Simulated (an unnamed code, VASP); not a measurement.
# LaCoO3 in two plane-wave programs, part 2 of 3

Aim: how closely do two programs agree when they are given the same cell, functional and k mesh? The cell is taken from a series of runs on this material, whose earlier steps may have relaxed, scaled, displaced or heated it; both programs get it as it stands.

VASP 6.6.1 and the unnamed code.

So far: The structure; VASP: relaxation of cell and atoms, PBEsol, pair 1.

### Step 3. The unnamed code: relaxation of cell and atoms, PBEsol, pair 1

Level of this step: the unnamed code beside VASP: Kohn-Sham DFT, plane waves, PBEsol (unnamed code).

The unnamed code runs on its PAW soft_1 files.

The same cell, functional, mesh and smearing now go to the unnamed code, which takes its cutoff from its data sets.

input.yaml reads:

```yaml
crystal:
  lattice:
    - [3.7652446165, 0.0, 0.0]
    - [0.0, 3.7652446165, 0.0]
    - [0.0, 0.0, 3.7652446165]
  atoms:
    - { symbol: La, position: [0.0, 0.0, 0.0] }
    - { symbol: Co, position: [0.5, 0.5, 0.5] }
    - { symbol: O, position: [0.5, 0.5, 0.0] }
    - { symbol: O, position: [0.0, 0.5, 0.5] }
    - { symbol: O, position: [0.5, 0.0, 0.5] }
kpoints:
  mp_grid: { grid: [10, 10, 10] }
hamiltonian:
  xc: pbesol
  pseudopotentials: { kind: paw, paw: { folder: soft_1 }, xc_functional: pbe }
scf:
  occupations: { method: gaussian, width: 0.1 }
output:
  forces: true
  stress: true
  eigenvalues: true
  write_density: true
  write_potential: true
  elf: true
  volumetric_format: npy
relax:
  adjacent_minimum: "off"
  f_tol: 0.005
  max_steps: 80
  cell: { stress_tol: 0.05 }
```

On the command line:

```sh
dft run input.yaml --threads 4 --pin off --max-ram 10240MiB --backend cpu --events-out ev --progress --plain --runs-dir out
```

Numbers of over 12 decimals in the logs are rounded to 6 here.

The program printed:

```text
Engine: dft, x86_64-unknown-linux-gnu
Pseudopotentials: kind: paw
Pseudopotential: La, paw, valence charge 11, recommended cutoff 420 eV (normal), soft_1/La.paw
Pseudopotential: Co, paw, valence charge 17, recommended cutoff 420 eV (normal), soft_1/Co.paw
Pseudopotential: O, paw, valence charge 6, recommended cutoff 420 eV (normal), soft_1/O.paw
Functional definition: PBEsol
  exchange = pbesol_x
  correlation = pbesol_c
Crystal: 5 atoms, lattice volume = 53.380 Å³
Basis set: ecut = 420 eV, 1021 PW (Γ), exchange–correlation on 54×54×54 points (8 copies of the dense FFT grid, shifted against one another)
Bands: 28, of which v1, the nominal top of the filled ones, is band 23 counted from 1 (22 counted from 0)
Symmetry: 48 space group operations
Space group: Pm-3m (ITA 221), of the structure as read, at distance tolerance 3.8e-5 Å
k-points: 56 of 1000
Non-local potential: La, projectors of the file, l = 0: 3, l = 1: 2, l = 2: 2, l = 3: 3
Non-local potential: Co, projectors of the file, l = 0: 3, l = 1: 2, l = 2: 3, l = 3: 1
Non-local potential: O, projectors of the file, l = 0: 2, l = 1: 2, l = 2: 1
PAW form: soft (Blöchl's): semilocal exchange-correlation on the pseudo side does not see the compensation charge
PAW frozen core: La, regenerated for the run's functional, and the local potential with it (the file was generated under x = pbe(κ = 0.804, μ = 0.219515), c = pbe(β = 0.066725))
PAW frozen core: Co, regenerated for the run's functional, and the local potential with it (the file was generated under x = pbe(κ = 0.804, μ = 0.219515), c = pbe(β = 0.066725))
PAW frozen core: O, regenerated for the run's functional, and the local potential with it (the file was generated under x = pbe(κ = 0.804, μ = 0.219515), c = pbe(β = 0.066725))
PAW one-centre angular grid: La, 590 points (default); XC on 64 Gauss nodes
PAW one-centre angular grid: Co, 590 points (default); XC on 64 Gauss nodes
PAW one-centre angular grid: O, 110 points (default); XC on 64 Gauss nodes
Initial density: superposition of atomic densities (chi_scale 0.1, normalization cell, long waves kept (reshape's long-wave potential 0.00 eV rms))
Initial wavefunctions: pseudopotential atomic-orbital guess
Functional: x = pbesol(κ = 0.804, μ = 0.123457), c = pbesol(β = 0.046)
SCF iter   1: F=—  HF=-12942.232222 eV  |F-HF|=—  |Δ(HF+E_count)|=         —  Δρ=1.89e-1  dr2=1.41e1  ethr=3.10e-3  ⟨swp⟩=4.2  Hψ=5672  notcnv=0
preconditioner: auto → Kerker (q_TF=auto, 2.661 Å⁻¹)  [metal: Δε(μ)=0.020 eV  Ē_g=9.581 eV  σ=0.100 eV  W_gap=0.11  n_scr=18 (ndim 8)  ℏωp=30.5 eV  f_vac=0.000  D(μ)=5.74/eV (n_scr^D=80)]
SCF iter   2: F=—  HF=-12941.070454 eV  |F-HF|=—  |Δ(HF+E_count)|=    1.16e0  Δρ=8.71e-2  dr2=3.07e0  ethr=3.10e-3  ⟨swp⟩=2.3  Hψ=2964  notcnv=0  defer=27
SCF iter   3: F=—  HF=-12940.757902 eV  |F-HF|=—  |Δ(HF+E_count)|=   3.13e-1  Δρ=1.82e-2  dr2=1.97e-1  ethr=3.10e-3  ⟨swp⟩=2.4  Hψ=2367  notcnv=0  defer=26
SCF iter   4: F=—  HF=-12940.735561 eV  |F-HF|=—  |Δ(HF+E_count)|=   2.23e-2  Δρ=4.59e-3  dr2=1.57e-2  ethr=4.29e-4  ⟨swp⟩=2.1  Hψ=2189  notcnv=0  defer=24
SCF iter   5: F=—  HF=-12940.734035 eV  |F-HF|=—  |Δ(HF+E_count)|=   1.53e-3  Δρ=1.55e-3  dr2=6.97e-4  ethr=3.41e-5  ⟨swp⟩=2.7  Hψ=2737  notcnv=0  defer=24
SCF iter   6: F=—  HF=-12940.733889 eV  |F-HF|=—  |Δ(HF+E_count)|=   1.46e-4  Δρ=7.79e-4  dr2=3.21e-4  ethr=1.51e-6  ⟨swp⟩=2.0  Hψ=2845  notcnv=0  defer=24
SCF iter   7: F=—  HF=-12940.733838 eV  |F-HF|=—  |Δ(HF+E_count)|=   5.08e-5  Δρ=1.76e-4  dr2=3.03e-5  ethr=6.97e-7  ⟨swp⟩=2.0  Hψ=2138  notcnv=0  defer=24
SCF iter   8: F=—  HF=-12940.733739 eV  |F-HF|=—  |Δ(HF+E_count)|=   9.87e-5  Δρ=4.28e-5  dr2=9.41e-7  ethr=6.59e-8  ⟨swp⟩=2.2  Hψ=2389  notcnv=0  defer=24
SCF iter   9: F=-12940.733739 eV  HF=-12940.733739 eV  |F-HF|=1.87e-9  |Δ(HF+E_count)|=   1.30e-7  Δρ=1.06e-5  dr2=2.62e-8  ethr=2.17e-10  ⟨swp⟩=12.4  Hψ=12791  notcnv=0
SCF 1 converged in 9 iterations: F = -12940.733739 eV  dr2 = 2.62e-8
  greatest PAW one-centre occupation: 1.000 electrons in one spin orbital (limit 2), on the Co atom at site 1 (counted from 0), in its partial waves of l = 1
relax step   1: F+E_penalty+E_count = -12940.73373924 eV  Δ(F+E_penalty+E_count) = +0.000e0 eV  max|allowed force component| = 1.153e-28 eV/Å  Δτ_max = 0.0000 Å  P = -0.247 GPa  Ω = 53.380 Å³  (9 SCF iters, dr2 threshold 1.00e-7 eV, accepted)
[...]
relax step   2: F+E_penalty+E_count = -12940.73393027 eV  Δ(F+E_penalty+E_count) = -1.910e-4 eV  max|allowed force component| = 1.592e-29 eV/Å  Δτ_max = 0.0000 Å  P = -0.053 GPa  Ω = 53.333 Å³  energy of the carried Pulay correction = +1.469e-4 eV  (6 SCF iters, dr2 threshold 1.52e-7 eV, accepted)
[...]
relax step   3: F+E_penalty+E_count = -12940.73397260 eV  Δ(F+E_penalty+E_count) = -4.233e-5 eV  max|allowed force component| = 2.827e-29 eV/Å  Δτ_max = 0.0000 Å  P = +0.000 GPa  Ω = 53.320 Å³  energy of the carried Pulay correction = +1.871e-4 eV  (6 SCF iters, accepted)
[...]
relax step   4: F+E_penalty+E_count = -12940.73382229 eV  Δ(F+E_penalty+E_count) = +1.503e-4 eV  max|allowed force component| = 3.240e-29 eV/Å  Δτ_max = 0.0000 Å  P = -0.006 GPa  Ω = 53.320 Å³  stress off target by 6.13e-3 GPa  SCF on the basis re-selected at this cell (its energy is not comparable with the rows above)  (8 SCF iters)
basis re-selected at this cell: Δ(F+E_penalty+E_count) = +1.503e-4 eV, ΔP = -0.006 GPa vs the last step (what re-selecting the basis moved, of the pressure what is left beyond the Pulay correction that the steps carried, after the strain that the cell walked since its last selection, with what the two solves' SCF thresholds leave and, on support functions, any second-order correction that the steps lacked; it is no m [...]
SCF converged after 8 iterations
Free energy (F): -12940.733822 eV
Harris-Foulkes:  -12940.733822 eV  (|F-HF|=5.46e-12)
Internal energy: -12940.711607 eV  (E = F + TS)
E sigma→0 (E₀):  -12940.722715 eV
Entropy (-TS):   -0.022216 eV (-4.443 meV/atom)
Fermi energy:    14.509805 eV
--- Per-component energies (eV) ---
  E_band       = -220.136775
  E_kinetic    = 984.664840
  E_local      = -4695.317783  (includes V_loc(G=0)·N_el)
  E_nonlocal   = 683.711661
  E_hartree    = 2049.413729
  E_xc         = -447.719819
  E_vxc        = -538.200810  (∫ρ·V_xc dr)
  E_paw        = -7336.525236  (= ΣΔE_a)
  E_vpaw       = -753.824346  (= ΣTr[D̂ρ^β])
  E_aug_tail   = 0.002208  (compensation charges beyond the density's cutoff)
  E_ewald      = -4179.404526
  E_core_change = 0.463320  (= ΣΔE_core)
  E_smearing   = -0.022216  (= −TS)
  E_closure    = -0.000000  (closes the sum)
  Σ components = -12940.733822   (vs F -12940.733822, Δ=0.00e0)
--- Forces (eV/Å), atoms counted from 1 ---
  atom   1  La     0.00000000    -0.00000000    -0.00000000
  atom   2  Co    -0.00000000     0.00000000     0.00000000
  atom   3  O     -0.00000000     0.00000000    -0.00000000
  atom   4  O     -0.00000000     0.00000000     0.00000000
  atom   5  O     -0.00000000    -0.00000000    -0.00000000
  max |Σ_I F_I| component: 8.84e-29 eV/Å
--- Stress (GPa, compression-positive) ---
       -0.006133       0.000000      -0.000000
        0.000000      -0.006133       0.000000
       -0.000000       0.000000      -0.006133
  P = ⅓ Tr σ = -0.0061 GPa (-0.061 kbar)
--- Band table (eV; the first three rows and the last of 56) ---
  k-point 0: bands = [... 19 lower, 12.6411, 12.8664, 12.8664, 12.8664, 13.9222, 13.9222, 16.7046, 16.7046, ... 1 higher]
  k-point 1: bands = [... 19 lower, 12.5502, 12.6470, 13.1290, 13.1290, 13.9268, 14.3509, 16.8636, 16.9128, ... 1 higher]
  k-point 2: bands = [... 19 lower, 12.3794, 12.6624, 13.5848, 13.5848, 13.9349, 14.9973, 17.2312, 17.3867, ... 1 higher]
  k-point 55: bands = [... 19 lower, 12.9045, 14.7800, 14.7800, 14.7800, 17.8592, 17.8592, 17.8592, 18.0595, ... 1 higher]
--- Relaxed structure (3 steps of the walk, 3 accepted, 1 SCFs on fresh bases) ---
  F+E_penalty+E_count = -12940.73382229 eV   max|allowed force component| = 3.240e-29 eV/Å   (the final SCF, on the basis selected at the relaxed cell)
  cell:  # Å, volume = 53.3202 Å³
    - [3.763835, 0, 0]
    - [0, 3.763835, 0.0]
    - [0, 0.0, 3.763835]
  atoms:
    - { symbol: La, position: [0, 0, 0] }
    - { symbol: Co, position: [0.500000, 0.500000, 0.500000] }
    - { symbol: O, position: [0.500000, 0.500000, 0] }
    - { symbol: O, position: [0, 0.500000, 0.500000] }
    - { symbol: O, position: [0.500000, 0, 0.500000] }
```

It took 12 s on 4 threads of Intel Xeon Platinum 8259CL at 2.50GHz (Skylake/Cascade Lake), shared host; peak memory 0.51 GiB.

In the SCF lines HF is the Harris–Foulkes energy and dr2 the Hartree energy of the density residual, in eV; the loop may stop once dr2 is under the threshold and the program's other checks hold. Hψ counts applications of the Hamiltonian.

### Step 4. Differences

Known differences besides the potentials themselves: the data sets hold 46 valence electrons in the unnamed code (on its PAW soft_1 files) and 38 in VASP; the cutoff is 420 eV in the unnamed code and 600 eV in VASP; the unnamed code makes its cores anew for this functional, VASP keeps those of its PBE data sets; the unnamed code adds a Pulay correction to the stress that steers its cell, VASP none. Total energies have different zeros and are not compared.

The two programs side by side:

| quantity | unnamed code | VASP | difference |
| --- | --- | --- | --- |
| volume (Å³) | 53.32 | 53.25 | +0.13 % |
| edge a after relaxation, in the typed setting (Å) | 3.764 | 3.762 | +0.04 % |

### Step 5. VASP: relaxation of cell and atoms, PBEsol, pair 2

The relaxed volume is the usual yardstick between codes: in a stiff, nearly cubic crystal its relative difference is about their pressure difference at one cell divided by the bulk modulus.

INCAR reads:

```
SYSTEM = LaCoO3
PREC = Accurate
ENCUT = 600
EDIFF = 1E-07
NELM = 200
ISMEAR = 1
SIGMA = 0.2
LREAL = .FALSE.
ALGO = Normal
GGA = PS
NBANDS = 25
LASPH = .TRUE.
LORBIT = 11
LWAVE = .FALSE.
LCHARG = .FALSE.
ISIF = 3
IBRION = 2
NSW = 80
EDIFFG = -0.005
GGA_COMPAT = .FALSE.
NELMIN = 4
LMAXMIX = 6
KPAR = 2
```

POSCAR reads:

```
LaCoO3
1.0
    3.7638350000      0.0000000000      0.0000000000
    0.0000000000      3.7638350000      0.0000000000
    0.0000000000      0.0000000000      3.7638350000
La Co O
1 1 3
Direct
    0.0000000000      0.0000000000      0.0000000000
    0.5000001328      0.5000001328      0.5000001328
    0.5000001328      0.5000001328      0.0000000000
    0.0000000000      0.5000001328      0.5000001328
    0.5000001328      0.0000000000      0.5000001328
```

KPOINTS reads:

```
Automatic mesh
0
Gamma
12 12 12
0 0 0
```

Potentials, in the order of the species: La, Co and O (PBE family, release 64).

On the command line:

```sh
mpirun -np 2 vasp_std
```

The program printed:

```text
[banner, memory and clock lines left out]
running    2 mpi-ranks, on    1 nodes
[...]
[... a notice as in an earlier step ...]

 LDA part: xc-table for (Slater+PW92), standard interpolation
 POSCAR, INCAR and KPOINTS ok, starting setup
[...]
entering main loop
       N       E                     dE             d eps       ncg     rms          rms(c)
DAV:   1     0.372603648944E+03    0.37260E+03   -0.18417E+04  4760   0.273E+03
DAV:   2     0.512690547351E+02   -0.32133E+03   -0.30007E+03  4428   0.400E+02
DAV:   3    -0.375017455200E+02   -0.88771E+02   -0.86185E+02  5974   0.192E+02
DAV:   4    -0.478014634648E+02   -0.10300E+02   -0.96680E+01  7238   0.576E+01
[...]
DAV:  17    -0.401365646779E+02   -0.45748E-06   -0.44443E-06  6624   0.156E-02    0.725E-03
DAV:  18    -0.401365646797E+02   -0.18049E-08   -0.13065E-06  7680   0.976E-03    0.256E-03
DAV:  19    -0.401365646264E+02    0.53335E-07   -0.36420E-07  6240   0.592E-03
   1 F= -.40136565E+02 E0= -.40139798E+02  d E =-.401366E+02
[...]
2 F= -.40136541E+02 E0= -.40139849E+02  d E =0.236177E-04
 trial-energy change:    0.000024  1 .order    0.000016   -0.000570    0.000602
 step:   0.4767(harm=  0.4862)  dis= 0.00000  next Energy=   -40.136700 (dE=-0.135E-03)
[...]
N       E                     dE             d eps       ncg     rms          rms(c)
DAV:   1    -0.401377384932E+02   -0.11976E-02   -0.28414E-02  5496   0.171E+00    0.254E-01
DAV:   2    -0.401370108660E+02    0.72763E-03   -0.47023E-03  5874   0.115E+00    0.140E-01
DAV:   3    -0.401368496170E+02    0.16125E-03   -0.15554E-03  6707   0.846E-01    0.101E-01
DAV:   4    -0.401367093748E+02    0.14024E-03   -0.36336E-04  6736   0.371E-01    0.230E-02
DAV:   5    -0.401367047594E+02    0.46154E-05   -0.95670E-05  7976   0.796E-02    0.118E-02
DAV:   6    -0.401367026766E+02    0.20828E-05   -0.13199E-05  6969   0.281E-02    0.640E-03
DAV:   7    -0.401367018665E+02    0.81014E-06   -0.58613E-06  7084   0.240E-02    0.438E-03
DAV:   8    -0.401367015175E+02    0.34900E-06   -0.18824E-06  6932   0.109E-02    0.160E-03
DAV:   9    -0.401367014392E+02    0.78328E-07   -0.23465E-07  5060   0.503E-03
   3 F= -.40136701E+02 E0= -.40139971E+02  d E =-.136813E-03
[...]
reached required accuracy - stopping structural energy minimisation
```

Hardware: 2 MPI ranks of Intel Xeon 6975P-C (Granite Rapids), shared host.

Parts of OUTCAR (step 5):

```text
  Total       -0.0047761     -0.0047761     -0.0047761     -0.0000000     -0.0000000      0.0000000
  in kB       -0.1437924     -0.1437924     -0.1437924     -0.0000000     -0.0000000      0.0000000
  external PRESSURE =      -0.1437924 kB  Pullay stress =       0.0000000 kB

 POSITION                                       TOTAL-FORCE (eV/Angst)
 -----------------------------------------------------------------------------------
      0.00000      0.00000      0.00000        -0.000000      0.000000      0.000000
      1.88070      1.88070      1.88070        -0.000000      0.000000      0.000000
      1.88070      1.88070     -0.00000         0.000000      0.000000      0.000000
     -0.00000      1.88070      1.88070         0.000000     -0.000000      0.000000
      1.88070     -0.00000      1.88070        -0.000000     -0.000000      0.000000
 -----------------------------------------------------------------------------------
    total drift:                               -0.001271     -0.001271     -0.001271

  FREE ENERGIE OF THE ION-ELECTRON SYSTEM (eV)
  ---------------------------------------------------
  free  energy   TOTEN  =       -40.1367014392 eV

  energy  without entropy=      -40.1465109786  energy(sigma->0) =      -40.13997129

[... 1 part as in an earlier step ...]

[... 3 further parts left out ...]
[key lines of the parts left out:]
E-fermi :   9.3136
```

### Step 6. The unnamed code: relaxation of cell and atoms, PBEsol, pair 2

The same cell, functional, mesh and smearing now go to the unnamed code, which takes its cutoff from its data sets.

The cell is taken from a series of runs on this material, whose earlier steps may have relaxed, scaled, displaced or heated it; both programs get it as it stands.

input.yaml reads:

```yaml
crystal:
  lattice:
    - [3.7638351246, 0.0, 0.0]
    - [0.0, 3.7638351246, 0.0]
    - [0.0, 0.0, 3.7638351246]
  atoms:
    - { symbol: La, position: [0.0, 0.0, 0.0] }
    - { symbol: Co, position: [0.5, 0.5, 0.5] }
    - { symbol: O, position: [0.5, 0.5, 0.0] }
    - { symbol: O, position: [0.0, 0.5, 0.5] }
    - { symbol: O, position: [0.5, 0.0, 0.5] }
kpoints:
  mp_grid: { grid: [12, 12, 12] }
hamiltonian:
  xc: pbesol
  pseudopotentials: { kind: paw, paw: { folder: soft_1 }, xc_functional: pbe }
scf:
  occupations: { method: methfessel_paxton, width: 0.2 }
output:
  forces: true
  stress: true
  eigenvalues: true
relax:
  adjacent_minimum: "off"
  f_tol: 0.001
  max_steps: 60
  cell: { stress_tol: 0.01 }
```

On the command line:

```sh
dft run input.yaml --threads 4 --pin off --max-ram 10240MiB --backend cpu --events-out ev --progress --plain --runs-dir out
```

The program printed:

```text
[...]
Crystal: 5 atoms, lattice volume = 53.320 Å³
Basis set: ecut = 420 eV, 1021 PW (Γ), exchange–correlation on 54×54×54 points (8 copies of the dense FFT grid, shifted against one another)
Bands: 28, of which v1, the nominal top of the filled ones, is band 23 counted from 1 (22 counted from 0)
Symmetry: 48 space group operations
[...]
k-points: 84 of 1728
[...]
--- Relaxed structure (3 steps of the walk, 3 accepted, 1 SCFs on fresh bases) ---
[...]
cell:  # Å, volume = 53.2894 Å³
    - [3.763110, 0, 0.0]
    - [0, 3.763110, 0]
    - [0.0, 0, 3.763110]
  atoms:
    - { symbol: La, position: [0, 0, 0] }
    - { symbol: Co, position: [0.5, 0.5, 0.5] }
    - { symbol: O, position: [0.5, 0.5, 0] }
    - { symbol: O, position: [0, 0.5, 0.5] }
    - { symbol: O, position: [0.5, 0, 0.5] }
[key lines of the parts left out:]
SCF converged after 6 iterations
Free energy (F): -12940.722625 eV
Fermi energy:    14.502668 eV
P = ⅓ Tr σ = -0.0030 GPa (-0.030 kbar)
```

Run time: 15 s. Hardware: 4 threads of Intel Xeon Platinum 8259CL at 2.50GHz (Skylake/Cascade Lake), shared host; peak memory 0.54 GiB.

### Step 7. Side by side

What differs besides the data sets and the points named for the pairs above, as far as they apply: the data sets hold 46 valence electrons in the unnamed code (on its PAW soft_1 files) and 38 in VASP. Total energies have different zeros and are not compared.

Compared:

| quantity | unnamed code | VASP | difference |
| --- | --- | --- | --- |
| volume (Å³) | 53.29 | 53.22 | +0.14 % |
| edge a after relaxation, in the typed setting (Å) | 3.763 | 3.761 | +0.05 % |

[end of part 2 of 3]

[Lines on the potential files, build, host, timing and source positions are cut from VASP's logs without a mark.]

[Logs are printed without paths, hosts, clocks, repeated set-up lines and the standing remarks that a program may print on its own settings, such as how far it seeks lower states.]

[Hosts, paths, dates, database ids (printed as entryN), source tags and the programs' standing remarks are cut or masked in the printed files.]

[VASP runs that did not converge can be left out without a line of their own.]
